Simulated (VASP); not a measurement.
# LuNiC2 (Amm2) in VASP: single point with PBEsol

Aim: the single point of LuNiC2 with PBEsol.

All numbers are computed with VASP 6.6.1; they aren't measurements. Logs are shortened: lines on timing, memory, paths and dates and some standing lists are left out, and cuts for length are marked.

## 1. The cell of the first run

It takes space group Amm2 (No. 38, orthorhombic). The conventional cell has a = 3.414 Å, b = 4.456 Å, c = 5.879 Å, α = 90.00°, β = 90.00°, γ = 90.00°. Lu (site symmetry mm2) has 12 C at 2.55 to 3.58 Å and 6 Ni at 2.86 to 2.88 Å and 6 Lu at 3.41 to 3.69 Å within 3.7 Å. Within 2.5 Å of Ni (site symmetry mm2) lie 4 C at 1.90 to 1.95 Å. Within 1.8 Å of C (site symmetry m) lie 1 C at 1.38 Å.

## 2. Single point, PBEsol

Contents of INCAR:

```
SYSTEM = LuNiC2
ALGO = Normal ; EDIFF = 1E-6
ENCUT = 520 ; GGA = PS
ISIF = 2 ; ISMEAR = 0
LASPH = .TRUE. ; LCHARG = .FALSE.
LREAL = .FALSE. ; LWAVE = .FALSE.
NBANDS = 30 ; NELM = 100
PREC = Accurate ; SIGMA = 0.1
```

Contents of KPOINTS:

```
k-points
0
G
  12 12 12
  0 0 0
```

Contents of POSCAR:

```
LuNiC2
1.0
    3.4136987479      0.0000000000      0.0000000000
    0.0000000000      2.2278932800      2.9392818809
    0.0000000000     -2.2278932800      2.9392818809
Lu Ni C
1 1 2
Direct
    0.0000000000      0.9984696656      0.9984696656
    0.5000000000      0.3885513198      0.3885513198
    0.5000000000      0.8535859759      0.5443940487
    0.5000000000      0.5443940487      0.8535859759
```

Potentials or basis: VASP PAW PBE potentials, release 64 (Lu, Ni, C).

On the command line:

```sh
$ cat potpaw_PBE.64/Lu/POTCAR potpaw_PBE.64/Ni/POTCAR potpaw_PBE.64/C/POTCAR > POTCAR
$ mpirun -np 1 vasp_std > vasp.out
```

OUTCAR:

```text
SYSTEM = LuNiC2
   EDIFF = 1E-6
   ENCUT = 520
   GGA = PS
   ISIF = 2
   ISMEAR = 0
   LASPH = .TRUE.
   LREAL = .FALSE.
   NELM = 100
   PREC = Accurate

 ion  position               nearest neighbor table
   1  0.000  0.998  0.998-   3 2.55   4 2.55   3 2.55   4 2.55   4 2.58   3 2.58   4 2.58   3 2.58
                             2 2.86   2 2.86   2 2.88   2 2.88   2 2.88   2 2.88
   2  0.500  0.389  0.389-   4 1.90   3 1.90   3 1.95   4 1.95   1 2.86   1 2.86   1 2.88   1 2.88
                             1 2.88   1 2.88
   3  0.500  0.854  0.544-   4 1.38   2 1.90   2 1.95   1 2.55   1 2.55   1 2.58   1 2.58
   4  0.500  0.544  0.854-   3 1.38   2 1.90   2 1.95   1 2.55   1 2.55   1 2.58   1 2.58

  LATTYP: Found a base centered orthorhombic cell.
 ALAT       =     4.4557865600
 B/A-ratio  =     1.3193099990
 C/A-ratio  =     0.7661270804

  Lattice vectors:

 A1 = (   0.0000000000,   2.2278932800,  -2.9392818809)
 A2 = (   0.0000000000,   2.2278932800,   2.9392818809)
 A3 = (   3.4136987479,   0.0000000000,   0.0000000000)

Analysis of symmetry for initial positions (statically):
=====================================================================
 Subroutine PRICEL returns:
 Original cell was already a primitive cell.

 Routine SETGRP: Setting up the symmetry group for a
 base centered orthorhombic supercell.

 Subroutine GETGRP returns: Found  4 space group operations
 (whereof  4 operations were pure point group operations)
 out of a pool of  8 trial point group operations.

The static configuration has the point symmetry C_2v.

Analysis of symmetry for dynamics (positions and initial velocities):
=====================================================================
 Subroutine PRICEL returns:
 Original cell was already a primitive cell.

 Routine SETGRP: Setting up the symmetry group for a
 base centered orthorhombic supercell.

 Subroutine GETGRP returns: Found  4 space group operations
 (whereof  4 operations were pure point group operations)
 out of a pool of  8 trial point group operations.

The dynamic configuration has the point symmetry C_2v.

 Subroutine INISYM returns: Found  4 space group operations
 (whereof  4 operations are pure point group operations),
 and found     1 'primitive' translations

----------------------------------------------------------------------------------------

                                     Primitive cell

  volume of cell :      44.7086

  direct lattice vectors                    reciprocal lattice vectors
     3.413698748  0.000000000  0.000000000     0.292937390  0.000000000  0.000000000
     0.000000000  2.227893280  2.939281881     0.000000000  0.224427267  0.170109578
     0.000000000 -2.227893280  2.939281881     0.000000000 -0.224427267  0.170109578

  length of vectors
     3.413698748  3.688209110  3.688209110     0.292937390  0.281611198  0.281611198

  position of ions in fractional coordinates (direct lattice)
     0.000000000  0.998469666  0.998469666
     0.500000000  0.388551320  0.388551320
     0.500000000  0.853585976  0.544394049
     0.500000000  0.544394049  0.853585976

  ion indices of the primitive-cell ions
   primitive index   ion index
                 1           1
                 2           2
                 3           3
                 4           4

----------------------------------------------------------------------------------------

 KPOINTS: k-points

Automatic generation of k-mesh.
 Grid dimensions read from file:
 generate k-points for:   12   12   12

 Generating k-lattice:

  Cartesian coordinates                     Fractional coordinates (reciprocal lattice)
     0.024411449  0.000000000  0.000000000     0.083333333  0.000000000  0.000000000
     0.000000000  0.018702272  0.014175798     0.000000000  0.083333333 -0.000000000
     0.000000000 -0.018702272  0.014175798     0.000000000 -0.000000000  0.083333333

  Length of vectors
     0.024411449  0.023467600  0.023467600

  Shift w.r.t. Gamma in fractional coordinates (k-lattice)
     0.000000000  0.000000000  0.000000000

 Subroutine IBZKPT returns following result:
 ===========================================

 Found    301 irreducible k-points:

 Following reciprocal coordinates:
            Coordinates               Weight
  0.000000  0.000000  0.000000      1.000000
  0.083333  0.000000  0.000000      2.000000
  0.166667  0.000000  0.000000      2.000000
  0.250000  0.000000  0.000000      2.000000
  0.333333  0.000000  0.000000      2.000000
  0.416667  0.000000  0.000000      2.000000
[... 16 lines left out ...]
  0.083333  0.250000 -0.000000      8.000000
  0.166667  0.250000 -0.000000      8.000000
 [... further k-points ...]
   k-points           NKPTS =    301   k-points in BZ     NKDIM =    301   number of bands    NBANDS=     30
   number of dos      NEDOS =    301   number of ions     NIONS =      4
   total plane-waves  NPLWV =  21952
   dimension x,y,z NGX =    28 NGY =   28 NGZ =   28
   dimension x,y,z NGXF=    56 NGYF=   56 NGZF=   56
   ions per type =               1   1   2
   NGX,Y,Z   is equivalent  to a cutoff of  13.64, 12.62, 12.62 a.u.
   NGXF,Y,Z  is equivalent  to a cutoff of  27.27, 25.24, 25.24 a.u.
 SYSTEM =  LuNiC2
   PREC   = accura    normal or accurate (medium, high low for compatibility)
   ISTART =      0    job   : 0-new  1-cont  2-samecut
   ICHARG =      2    charge: 1-file 2-atom 10-const
   ISPIN  =      1    spin polarized calculation?
   LNONCOLLINEAR =      F non collinear calculations
   LSORBIT =      F    spin-orbit coupling
   LASPH  =      T    aspherical Exc in radial PAW
   ENCUT  =  520.0 eV  38.22 Ry    6.18 a.u.   6.35  6.86  6.86*2*pi/ulx,y,z
   NELM   =    100;   NELMIN=  2; NELMDL= -5     # of ELM steps
   EDIFF  = 0.1E-05   stopping-criterion for ELM
   LREAL  =      F    real-space projection
   EDIFFG = 0.1E-04   stopping-criterion for IOM
   NSW    =      0    number of steps for IOM
   IBRION =     -1    ionic relax: 0-MD 1-quasi-New 2-CG
   NFREE  =      0    steps in history (QN), initial steepest desc. (CG)
   ISIF   =      2    stress and relaxation
   ISYM   =      2    0-nonsym 1-usesym 2-fastsym
   POTIM  = 0.5000    time-step for ionic-motion
   TEBEG  =    0.0;   TEEND  =   0.0 temperature during run
   PSTRESS=    0.0 pullay stress
   NELECT =      43.0000    total number of electrons
   NUPDOWN=      -1.0000    fix difference up-down
   EMIN   =  10.00;   EMAX   =-10.00  energy-range for DOS
   EFERMI =   0.00;   METHOD = LEGACY
   ISMEAR =     0;   SIGMA  =   0.10  broadening in eV -4-tet -1-fermi 0-gaus
   EFERMI_NEDOS =   21; number of points for ismear=-14 and -15
   IALGO  =     38    algorithm
   IMIX   =      4    mixing-type and parameters
     AMIX     =   0.40;   BMIX     =  1.00
     AMIX_MAG =   1.60;   BMIX_MAG =  1.00
  volume/ion in A,a.u.               =      11.18        75.43
  Fermi-wavevector in a.u.,A,eV,Ry     =   1.615973  3.053746 35.529820  2.611368
  Thomas-Fermi vector in A             =   2.710634
   LORBIT       =      0    0 simple, 1 ext, 2 COOP (PROOUT), +10 PAW based schemes
   GGA     = PS    functional components
   LHFCALC =     F    Hartree Fock is set to
   AEXX    =    0.0000 exact exchange contribution
   IVDW    =     0    specifies the selected vdW correction
   LEPSILON=     F    determine dielectric tensor
   LRPA    =     F    only Hartree local field effects (RPA)
 non-spin polarized calculation
 Gauss-broadening in eV      SIGMA  =   0.10
  energy-cutoff  :      520.00
  volume of cell :       44.71
 maximum number of plane-waves:      1231
 NGX is ok and might be reduce to    28
   NGX = 13   NGY = 13   NGZ = 13

 number of electron      43.0000020 magnetization

 Free energy of the ion-electron system (eV)
  ---------------------------------------------------
  ext. energy  EPLUGINS =         0.00000000
  ---------------------------------------------------
  free energy    TOTEN  =       -31.86198509 eV

  energy without entropy =      -31.85715533  energy(sigma->0) =      -31.85957021

 E-fermi :   6.6488     XC(G=0): -12.7755

 val. band max:        6.6441230192   @ k =   0.2500  -0.4167   0.2500
 cond. band min:       6.6596124856   @ k =   0.3333   0.4167   0.2500
 fundamental gap:      0.0154894664
 Fermi energy:         6.6488272694

 k-point     1 :       0.0000    0.0000    0.0000
  band No.  band energies     occupation
      1     -49.4459      2.00000
      2     -20.1614      2.00000
      3     -20.1007      2.00000
      4     -20.0759      2.00000
      5      -9.6780      2.00000
      6      -2.1629      2.00000
[... 22 lines left out ...]
     29      12.6408      0.00000
     30      14.7820      0.00000

 k-point     2 :       0.0833    0.0000    0.0000
  band No.  band energies     occupation
      1     -49.4450      2.00000
      2     -20.1913      2.00000
      3     -20.0977      2.00000
      4     -20.0719      2.00000
      5      -9.6233      2.00000
      6      -2.1396      2.00000
[... 22 lines left out ...]
     29      12.7291      0.00000
     30      14.9005      0.00000

 k-point     3 :       0.1667    0.0000    0.0000
  band No.  band energies     occupation
      1     -49.4425      2.00000
      2     -20.2719      2.00000
      3     -20.0896      2.00000
      4     -20.0615      2.00000
      5      -9.4726      2.00000
      6      -2.0750      2.00000
[... 22 lines left out ...]
     29      13.4267      0.00000
     30      15.3436      0.00000

 k-point     4 :       0.2500    0.0000    0.0000
  band No.  band energies     occupation
      1     -49.4391      2.00000
      2     -20.3789      2.00000
      3     -20.0786      2.00000
      4     -20.0476      2.00000
      5      -9.2627      2.00000
      6      -1.9838      2.00000
[... 22 lines left out ...]
     29      14.2569      0.00000
     30      16.1253      0.00000

 k-point     5 :       0.3333    0.0000    0.0000
  band No.  band energies     occupation
      1     -49.4358      2.00000
      2     -20.4830      2.00000
      3     -20.0675      2.00000
      4     -20.0336      2.00000
      5      -9.0467      2.00000
      6      -1.8888      2.00000
[... 22 lines left out ...]
     29      14.8428      0.00000
     30      16.1901      0.00000
[... 526 lines left out ...]
     29      14.5187      0.00000
     30      15.5150      0.00000

 k-point    22 :       0.0000    0.2500   -0.0000
  band No.  band energies     occupation
      1     -49.4435      2.00000
      2     -20.1932      2.00000
      3     -20.1511      2.00000
      4     -20.0855      2.00000
      5      -9.3162      2.00000
      6      -2.9007      2.00000
[... 22 lines left out ...]
     29      13.1931      0.00000
     30      15.7059      0.00000

 k-point    23 :       0.0833    0.2500   -0.0000
  band No.  band energies     occupation
      1     -49.4426      2.00000
      2     -20.1922      2.00000
      3     -20.1761      2.00000
      4     -20.0820      2.00000
      5      -9.2802      2.00000
      6      -2.8642      2.00000
[... 22 lines left out ...]
     29      13.3185      0.00000
     30      15.7438      0.00000

 k-point    24 :       0.1667    0.2500   -0.0000
  band No.  band energies     occupation
      1     -49.4402      2.00000
      2     -20.2580      2.00000
      3     -20.1748      2.00000
      4     -20.0727      2.00000
      5      -9.1826      2.00000
      6      -2.7609      2.00000
[... 22 lines left out ...]
     29      13.5963      0.00000
     30      15.8705      0.00000

 [... further k-points ...]
[... 5 lines left out ...]
  --------------------------------------------------------------------------------------
  -------------------------------------------------------------------------------------
  Total        0.1327693      0.2375419      0.2239693      0.0000000      0.0000000      0.0000000
  in kB        4.7579220      8.5125574      8.0261673      0.0000000      0.0000000      0.0000000
  external PRESSURE =       7.0988822 kB  Pullay stress =       0.0000000 kB

 VOLUME and BASIS-vectors are now :
 -----------------------------------------------------------------------------
  energy-cutoff  :      520.00
  volume of cell :       44.71
      direct lattice vectors                 reciprocal lattice vectors
     3.413698748  0.000000000  0.000000000     0.292937390  0.000000000  0.000000000
     0.000000000  2.227893280  2.939281881     0.000000000  0.224427267  0.170109578
     0.000000000 -2.227893280  2.939281881     0.000000000 -0.224427267  0.170109578

 POSITION                                       TOTAL-FORCE (eV/Angst)
 -----------------------------------------------------------------------------------
      0.00000      0.00000      5.86957         0.000000      0.000000      0.020251
      1.70685      0.00000      2.28412         0.000000      0.000000     -0.036767
      1.70685      0.68885      4.10906         0.000000      0.049475      0.008258
      1.70685     -0.68885      4.10906         0.000000     -0.049475      0.008258
 -----------------------------------------------------------------------------------
    total drift:                                0.000000     -0.000001      0.001111

  FREE ENERGIE OF THE ION-ELECTRON SYSTEM (eV)
  ---------------------------------------------------
  free  energy   TOTEN  =       -31.8619850869 eV

  energy  without entropy=      -31.8571553272  energy(sigma->0) =      -31.85957021
```

Wall time 19 min (1 thread of AMD EPYC, shared host); peak memory 0.48 GiB.

Results:

```
Free energy            : -31.8620 eV
Pressure               : 0.7 GPa
Largest force          : 0.050 eV/Å
Band gap on the k mesh : zero (an odd number of electrons rules out a gap without spin polarisation)
```

Forces in eV/Å, atoms in the order of the input:
```
Lu   0.000  0.000  0.020
Ni   0.000  0.000 -0.037
C    0.000  0.049  0.008
C    0.000 -0.049  0.008
```

Stress tensor (GPa, compression positive):
```
0.48 0.00 0.00
0.00 0.85 0.00
0.00 0.00 0.80
```

Levels at points of the mesh, in eV from the Fermi level:
| k point | band 17 | band 18 | band 19 | band 20 | band 21 | band 22 | band 23 | band 24 | band 25 | band 26 |
| --- | --- | --- | --- | --- | --- | --- | --- | --- | --- | --- |
| (0.00, 0.00, 0.00) | -3.76 | -2.80 | -2.43 | -2.32 | -1.43 | 0.31 | 0.46 | 2.16 | 4.05 | 4.20 |
| (0.50, 0.00, 0.00) | -3.52 | -2.93 | -2.90 | -1.85 | -0.86 | -0.70 | 0.05 | 2.16 | 4.58 | 5.07 |
| (0.00, 0.50, 0.00) | -4.01 | -3.16 | -2.74 | -2.10 | -1.78 | 0.14 | 1.55 | 2.54 | 4.19 | 4.23 |
| (0.50, 0.50, 0.00) | -4.13 | -3.10 | -2.94 | -1.90 | -1.55 | -1.16 | 2.58 | 2.90 | 5.35 | 5.73 |
| (0.00, 0.50, 0.50) | -3.91 | -3.60 | -3.41 | -2.43 | -1.16 | 1.53 | 2.04 | 2.69 | 3.94 | 5.09 |
| (0.50, 0.50, 0.50) | -4.07 | -3.49 | -2.42 | -1.74 | -1.73 | -0.88 | 1.68 | 4.35 | 5.61 | 5.78 |

Caveat: the PAW data sets were made with another functional, which shifts forces and pressure a little; spin-orbit coupling is left out, which moves the levels of the heavy elements. Spin polarisation is off, so any magnetic state and its effect on volume and gap are missing.
